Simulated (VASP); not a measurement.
# RbLuSe2 (R-3m) in VASP: single point with r2SCAN

Aim: the single point of RbLuSe2 with r2SCAN.

All numbers are computed with VASP 6.6.1; they aren't measurements. Logs are shortened: lines on timing, memory, paths and dates and some standing lists are left out, and cuts for length are marked.

## Step 1: The cell of the first run

The structure is trigonal, space group R-3m (No. 166). Conventional cell: a = 4.139 Å, b = 4.139 Å, c = 23.803 Å, α = 90.00°, β = 90.00°, γ = 120.00°. Rb (site symmetry -3m) has 6 Se at 3.41 Å and 6 Rb at 4.14 Å and 6 Lu at 4.63 Å within 4.7 Å. Lu (site symmetry -3m) has 6 Se at 2.84 Å within 3.7 Å. Within 3.7 Å of Se (site symmetry 3m) lie 3 Lu at 2.84 Å and 3 Rb at 3.41 Å.

## Step 2: Single point, r2SCAN

POSCAR

```
RbLuSe2
1.0
    2.0697420366      1.1949661053      7.9343101270
   -2.0697420366      1.1949661053      7.9343101270
    0.0000000000     -2.3899322607      7.9343101195
Rb Lu Se
1 1 2
Direct
    1.0000000000      0.0000000000      0.0000000000
    0.5000000000      0.5000000000      0.5000000000
    0.2308972044      0.2308972044      0.2308972044
    0.7691027956      0.7691027956      0.7691027956
```

INCAR.step1

```
PREC = Accurate
ENCUT = 520
ISMEAR = -1
SIGMA = 0.01
LREAL = F
LASPH = T
NELM = 100
NBANDS = 31
GGA = PE
ALGO = Normal
EDIFF = 1E-4
LWAVE = T
LCHARG = F
```

INCAR.step2

```
PREC = Accurate
ENCUT = 520
EDIFF = 1E-7
ISMEAR = -1
SIGMA = 0.01
LREAL = F
LASPH = T
NELM = 100
ALGO = Normal
ISIF = 2
LWAVE = F
LCHARG = F
METAGGA = R2SCAN
LMIXTAU = T
NBANDS = 31
ISTART = 1
```

KPOINTS

```
Automatic mesh
0
Gamma
  8 8 8
```

Potentials or basis: VASP PAW PBE potentials, release 64 (Rb_sv, Lu, Se).

On the command line:

```sh
$ cat potpaw_PBE.64/Rb_sv/POTCAR potpaw_PBE.64/Lu/POTCAR potpaw_PBE.64/Se/POTCAR > POTCAR
$ cp INCAR.step1 INCAR
$ mpirun -np 1 vasp_std > vasp.out
$ cp INCAR.step2 INCAR
$ mpirun -np 1 vasp_std > vasp.out
```

OUTCAR:

```text
PREC = Accurate
   ENCUT = 520
   EDIFF = 1E-7
   ISMEAR = -1
   LREAL = F
   LASPH = T
   NELM = 100
   ISIF = 2
   METAGGA = R2SCAN
   ISTART = 1

 ion  position               nearest neighbor table
   1  0.000  0.000  0.000-   4 3.41   4 3.41   3 3.41   3 3.41   4 3.41   3 3.41   2 4.63   2 4.63
                             2 4.63   2 4.63   2 4.63   2 4.63
   2  0.500  0.500  0.500-   3 2.84   3 2.84   4 2.84   4 2.84   3 2.84   4 2.84   1 4.63   1 4.63
                             1 4.63   1 4.63   1 4.63   1 4.63
   3  0.231  0.231  0.231-   2 2.84   2 2.84   2 2.84   1 3.41   1 3.41   1 3.41
   4  0.769  0.769  0.769-   2 2.84   2 2.84   2 2.84   1 3.41   1 3.41   1 3.41

  LATTYP: Found a trigonal (rhomboedric) cell.
 ALAT       =     8.2864379128
 COS(alpha) =     0.8752252596

  Lattice vectors:

 A1 = (   2.0697420366,   1.1949661053,   7.9343101270)
 A2 = (  -2.0697420366,   1.1949661053,   7.9343101270)
 A3 = (   0.0000000000,  -2.3899322607,   7.9343101195)

Analysis of symmetry for initial positions (statically):
=====================================================================
 Subroutine PRICEL returns:
 Original cell was already a primitive cell.

 Routine SETGRP: Setting up the symmetry group for a
 trigonal (rhombohedral) supercell.

 Subroutine GETGRP returns: Found 12 space group operations
 (whereof 12 operations were pure point group operations)
 out of a pool of 12 trial point group operations.

The static configuration has the point symmetry D_3d.

Analysis of symmetry for dynamics (positions and initial velocities):
=====================================================================
 Subroutine PRICEL returns:
 Original cell was already a primitive cell.

 Routine SETGRP: Setting up the symmetry group for a
 trigonal (rhombohedral) supercell.

 Subroutine GETGRP returns: Found 12 space group operations
 (whereof 12 operations were pure point group operations)
 out of a pool of 12 trial point group operations.

The dynamic configuration has the point symmetry D_3d.

 Subroutine INISYM returns: Found 12 space group operations
 (whereof 12 operations are pure point group operations),
 and found     1 'primitive' translations

----------------------------------------------------------------------------------------

                                     Primitive cell

  volume of cell :     117.7422

  direct lattice vectors                    reciprocal lattice vectors
     2.069742037  1.194966105  7.934310127     0.241575999  0.139473968  0.042011634
    -2.069742037  1.194966105  7.934310127    -0.241575999  0.139473968  0.042011634
     0.000000000 -2.389932261  7.934310120     0.000000000 -0.278947936  0.042011633

  length of vectors
     8.286437913  8.286437913  8.286437913     0.282093829  0.282093829  0.282093829

  position of ions in fractional coordinates (direct lattice)
     0.000000000  0.000000000  0.000000000
     0.500000000  0.500000000  0.500000000
     0.230897204  0.230897204  0.230897204
     0.769102796  0.769102796  0.769102796

  ion indices of the primitive-cell ions
   primitive index   ion index
                 1           1
                 2           2
                 3           3
                 4           4

----------------------------------------------------------------------------------------

 KPOINTS: Automatic mesh

Automatic generation of k-mesh.
 Grid dimensions read from file:
 generate k-points for:    8    8    8

 Generating k-lattice:

  Cartesian coordinates                     Fractional coordinates (reciprocal lattice)
     0.030197000  0.017434246  0.005251454     0.125000000  0.000000000  0.000000000
    -0.030197000  0.017434246  0.005251454     0.000000000  0.125000000  0.000000000
     0.000000000 -0.034868492  0.005251454     0.000000000  0.000000000  0.125000000

  Length of vectors
     0.035261729  0.035261729  0.035261729

  Shift w.r.t. Gamma in fractional coordinates (k-lattice)
     0.000000000  0.000000000  0.000000000

 Subroutine IBZKPT returns following result:
 ===========================================

 Found     65 irreducible k-points:

 Following reciprocal coordinates:
            Coordinates               Weight
  0.000000  0.000000  0.000000      1.000000
  0.125000  0.000000  0.000000      6.000000
  0.250000  0.000000  0.000000      6.000000
  0.375000  0.000000  0.000000      6.000000
  0.500000  0.000000  0.000000      3.000000
  0.125000  0.125000  0.000000      6.000000
[... 16 lines left out ...]
  0.250000  0.125000  0.125000      6.000000
  0.375000  0.125000  0.125000      6.000000
 [... further k-points ...]
   k-points           NKPTS =     65   k-points in BZ     NKDIM =     65   number of bands    NBANDS=     31
   number of dos      NEDOS =    301   number of ions     NIONS =      4
   total plane-waves  NPLWV = 262144
   dimension x,y,z NGX =    64 NGY =   64 NGZ =   64
   dimension x,y,z NGXF=   128 NGYF=  128 NGZF=  128
   ions per type =               1   1   2
   NGX,Y,Z   is equivalent  to a cutoff of  12.84, 12.84, 12.84 a.u.
   NGXF,Y,Z  is equivalent  to a cutoff of  25.68, 25.68, 25.68 a.u.
 SYSTEM =  unknown system
   PREC   = accura    normal or accurate (medium, high low for compatibility)
   ISTART =      1    job   : 0-new  1-cont  2-samecut
   ICHARG =      0    charge: 1-file 2-atom 10-const
   ISPIN  =      1    spin polarized calculation?
   LNONCOLLINEAR =      F non collinear calculations
   LSORBIT =      F    spin-orbit coupling
   LASPH  =      T    aspherical Exc in radial PAW
   ENCUT  =  520.0 eV  38.22 Ry    6.18 a.u.  15.41 15.41 15.41*2*pi/ulx,y,z
   NELM   =    100;   NELMIN=  2; NELMDL=  0     # of ELM steps
   EDIFF  = 0.1E-06   stopping-criterion for ELM
   LREAL  =      F    real-space projection
   EDIFFG = 0.1E-05   stopping-criterion for IOM
   NSW    =      0    number of steps for IOM
   IBRION =     -1    ionic relax: 0-MD 1-quasi-New 2-CG
   NFREE  =      0    steps in history (QN), initial steepest desc. (CG)
   ISIF   =      2    stress and relaxation
   ISYM   =      2    0-nonsym 1-usesym 2-fastsym
   POTIM  = 0.5000    time-step for ionic-motion
   TEBEG  =    0.0;   TEEND  =   0.0 temperature during run
   PSTRESS=    0.0 pullay stress
   NELECT =      46.0000    total number of electrons
   NUPDOWN=      -1.0000    fix difference up-down
   EMIN   =  10.00;   EMAX   =-10.00  energy-range for DOS
   EFERMI =   0.00;   METHOD = LEGACY
   ISMEAR =    -1;   SIGMA  =   0.01  broadening in eV -4-tet -1-fermi 0-gaus
   EFERMI_NEDOS =   21; number of points for ismear=-14 and -15
   IALGO  =     38    algorithm
   IMIX   =      4    mixing-type and parameters
     AMIX     =   0.40;   BMIX     =  1.00
     AMIX_MAG =   1.60;   BMIX_MAG =  1.00
  volume/ion in A,a.u.               =      29.44       198.64
  Fermi-wavevector in a.u.,A,eV,Ry     =   1.196787  2.261599 19.487598  1.432298
  Thomas-Fermi vector in A             =   2.332718
   LORBIT       =      0    0 simple, 1 ext, 2 COOP (PROOUT), +10 PAW based schemes
   METAGGA = R2SCAN    functional components
   LHFCALC =     F    Hartree Fock is set to
   AEXX    =    0.0000 exact exchange contribution
   IVDW    =     0    specifies the selected vdW correction
   LEPSILON=     F    determine dielectric tensor
   LRPA    =     F    only Hartree local field effects (RPA)
 non-spin polarized calculation
  energy-cutoff  :      520.00
  volume of cell :      117.74
 maximum number of plane-waves:      3197
 NGX is ok and might be reduce to    64
   NGX = 31   NGY = 31   NGZ = 31

 number of electron      45.9999996 magnetization

 Free energy of the ion-electron system (eV)
  ---------------------------------------------------
  ext. energy  EPLUGINS =         0.00000000
  ---------------------------------------------------
  free energy    TOTEN  =       -88.45756282 eV

  energy without entropy =      -88.45756282  energy(sigma->0) =      -88.45756282

 E-fermi :   1.5431     XC(G=0):  -9.5024

 val. band max:        1.2874649269   @ k =   0.0000   0.0000   0.0000
 cond. band min:       3.6387422010   @ k =   0.5000   0.5000   0.0000
 fundamental gap:      2.3512772741
 Fermi energy:         1.5431405757

 k-point     1 :       0.0000    0.0000    0.0000
  band No.  band energies     occupation
      1     -55.8911      2.00000
      2     -25.9774      2.00000
      3     -25.9278      2.00000
      4     -25.8492      2.00000
      5     -25.8492      2.00000
      6     -11.2165      2.00000
[... 23 lines left out ...]
     30       6.9862      0.00000
     31       7.8077      0.00000

 k-point     2 :       0.1250    0.0000    0.0000
  band No.  band energies     occupation
      1     -55.8908      2.00000
      2     -25.9718      2.00000
      3     -25.9252      2.00000
      4     -25.8607      2.00000
      5     -25.8517      2.00000
      6     -11.1392      2.00000
[... 23 lines left out ...]
     30       7.6210      0.00000
     31       8.1384      0.00000

 k-point     3 :       0.2500    0.0000    0.0000
  band No.  band energies     occupation
      1     -55.8903      2.00000
      2     -25.9582      2.00000
      3     -25.9189      2.00000
      4     -25.8880      2.00000
      5     -25.8576      2.00000
      6     -10.9419      2.00000
[... 23 lines left out ...]
     30       7.3593      0.00000
     31       8.2928      0.00000

 k-point     4 :       0.3750    0.0000    0.0000
  band No.  band energies     occupation
      1     -55.8897      2.00000
      2     -25.9449      2.00000
      3     -25.9180      2.00000
      4     -25.9094      2.00000
      5     -25.8636      2.00000
      6     -10.7964      2.00000
[... 635 lines left out ...]
     30       7.0568      0.00000
     31       7.8434      0.00000

 k-point    23 :       0.2500    0.1250    0.1250
  band No.  band energies     occupation
      1     -55.8908      2.00000
      2     -25.9724      2.00000
      3     -25.9245      2.00000
      4     -25.8607      2.00000
      5     -25.8517      2.00000
      6     -11.1896      2.00000
[... 23 lines left out ...]
     30       7.7778      0.00000
     31       8.1609      0.00000

 k-point    24 :       0.3750    0.1250    0.1250
  band No.  band energies     occupation
      1     -55.8903      2.00000
      2     -25.9588      2.00000
      3     -25.9183      2.00000
      4     -25.8880      2.00000
      5     -25.8576      2.00000
      6     -10.9587      2.00000
[... 23 lines left out ...]
     30       7.2487      0.00000
     31       7.9304      0.00000

 [... further k-points ...]

------------------------ aborting loop because EDIFF is reached ----------------------------------------

  FORCE on cell =-STRESS in cart. coord.  units (eV):
  Direction    XX          YY          ZZ          XY          YZ          ZX
  --------------------------------------------------------------------------------------
  -------------------------------------------------------------------------------------
  Total        0.1546646      0.1546646      0.1452611      0.0000000      0.0000000      0.0000000
  in kB        2.1045989      2.1045989      1.9766407      0.0000000      0.0000000      0.0000000
  external PRESSURE =       2.0619462 kB  Pullay stress =       0.0000000 kB

 VOLUME and BASIS-vectors are now :
 -----------------------------------------------------------------------------
  energy-cutoff  :      520.00
  volume of cell :      117.74
      direct lattice vectors                 reciprocal lattice vectors
     2.069742037  1.194966105  7.934310127     0.241575999  0.139473968  0.042011634
    -2.069742037  1.194966105  7.934310127    -0.241575999  0.139473968  0.042011634
     0.000000000 -2.389932261  7.934310120     0.000000000 -0.278947936  0.042011633

 POSITION                                       TOTAL-FORCE (eV/Angst)
 -----------------------------------------------------------------------------------
      0.00000      0.00000      0.00000        -0.000000     -0.000000     -0.000000
      0.00000     -0.00000     11.90147         0.000000     -0.000000     -0.000000
      0.00000     -0.00000      5.49603        -0.000000     -0.000000      0.027883
      0.00000     -0.00000     18.30690        -0.000000      0.000000     -0.027883
 -----------------------------------------------------------------------------------
    total drift:                               -0.000000     -0.000000     -0.000000

  FREE ENERGIE OF THE ION-ELECTRON SYSTEM (eV)
  ---------------------------------------------------
  free  energy   TOTEN  =       -88.4575628226 eV

  energy  without entropy=      -88.4575628226  energy(sigma->0) =      -88.45756282
```

Wall time 29 min (1 thread of Intel Xeon 6975P-C (Granite Rapids), shared host); peak memory 0.82 GiB.

What came out:

```yaml
Free_energy: -88.4576 eV
Pressure: 0.2 GPa
Largest_force: 0.028 eV/Å
Band_gap_on_the_k_mesh: 2.35 eV (least direct gap 3.17 eV)
```

Forces in eV/Å, atoms in the order of the input:
```
Rb   0.000  0.000  0.000
Lu   0.000  0.000  0.000
Se   0.000  0.000  0.028
Se   0.000  0.000 -0.028
```

Levels at points of the mesh, in eV from the valence-band top:
| k point | band 21 | band 22 | band 23 | band 24 | band 25 | band 26 |
| --- | --- | --- | --- | --- | --- | --- |
| (0.00, 0.00, 0.00) | -0.35 | 0.00 | 0.00 | 3.17 | 3.64 | 3.70 |
| (0.50, 0.00, 0.00) | -1.46 | -1.37 | -1.04 | 2.78 | 4.38 | 5.05 |
| (0.50, 0.50, 0.00) | -1.55 | -0.97 | -0.94 | 2.35 | 4.56 | 5.36 |
| (0.50, 0.50, 0.50) | -1.18 | -0.10 | -0.10 | 3.67 | 3.75 | 3.75 |

Caveat: the PAW data sets were made with another functional, which shifts forces and pressure a little; spin-orbit coupling is left out, which moves the levels of the heavy elements.
